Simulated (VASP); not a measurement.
Crystal: NiTeO.

```
Te Ni O
1.0
     3.50013    0.00000    0.00000
    -1.75006    3.03120    0.00000
     0.00000    0.00000    4.63359
Te Ni O
1 1 1
Direct
  0.00000 0.00000 0.25746
  0.33333 0.66667 0.99163
  0.66667 0.33333 0.75091
```

The cell comes from a database or a generator and needn't be the stable form of this composition.

The cell isn't the ideal one: Pt -> Ni, Se -> O on all its sites, in the parent's cell.

* Program: VASP 6.6.1
* Task: relaxation of cell and atoms
* Functional: PBE
* Potentials or basis: VASP PAW PBE potentials, release 64 (Te, Ni, O)
* Cutoff: 600 eV
* k mesh: 6 × 6 × 4
* Occupations: gaussian, width 0.1 eV
* Spin: no spin polarisation

At the start: pressure -0.9 GPa; volume 16.39 Å³/atom.

Task: How do energy, volume and symmetry change on relaxing?

Result: Over 10 steps the energy falls by 174.0 meV/atom and the volume is 14.78 Å³/atom (-9.8 %); space group P3m1 (No. 156, to 0.05 Å).

Step by step:
| step | energy change (eV) | largest force (eV/Å) | pressure (GPa) | volume (Å³) |
| --- | --- | --- | --- | --- |
| 1 | 0.0000 | 3.1879 | -0.91 | 49.16 |
| 2 | -0.4173 | 0.3698 | -6.71 | 48.49 |
| 3 | -0.4271 | 0.2035 | -7.36 | 48.36 |
| 4 | -0.4745 | 0.5664 | 5.53 | 42.97 |
| 5 | -0.5103 | 0.2699 | -0.32 | 44.97 |
| 6 | -0.5154 | 0.1946 | -0.12 | 44.83 |
| 7 | -0.5197 | 0.1825 | 0.30 | 44.56 |
| 8 | -0.5212 | 0.0028 | -0.77 | 44.72 |
| 9 | -0.5213 | 0.0315 | -0.59 | 44.70 |
| 10 | -0.5221 | 0.0257 | 0.05 | 44.33 |

Final structure:
```xyz
3
Lattice="3.3938 0.0000 0.0000 -1.6969 2.9391 0.0000 0.0000 0.0000 4.4443" Properties=species:S:1:pos:R:3 pbc="T T T"
Te    3.3938    0.0000    1.3075
Ni    0.0000    1.9594    4.2150
O     1.6969    0.9797    3.3661
```

Caveat: the run has no spin polarisation.

Time and hardware: the PBE cell relaxation behind this (3 atoms in its input) took 3.4 min (wall time) on one MPI rank of Intel Xeon Platinum 8488C (Sapphire Rapids). Launch command: `mpirun -np 1 vasp_std > vasp.out`. The host was shared with other jobs.
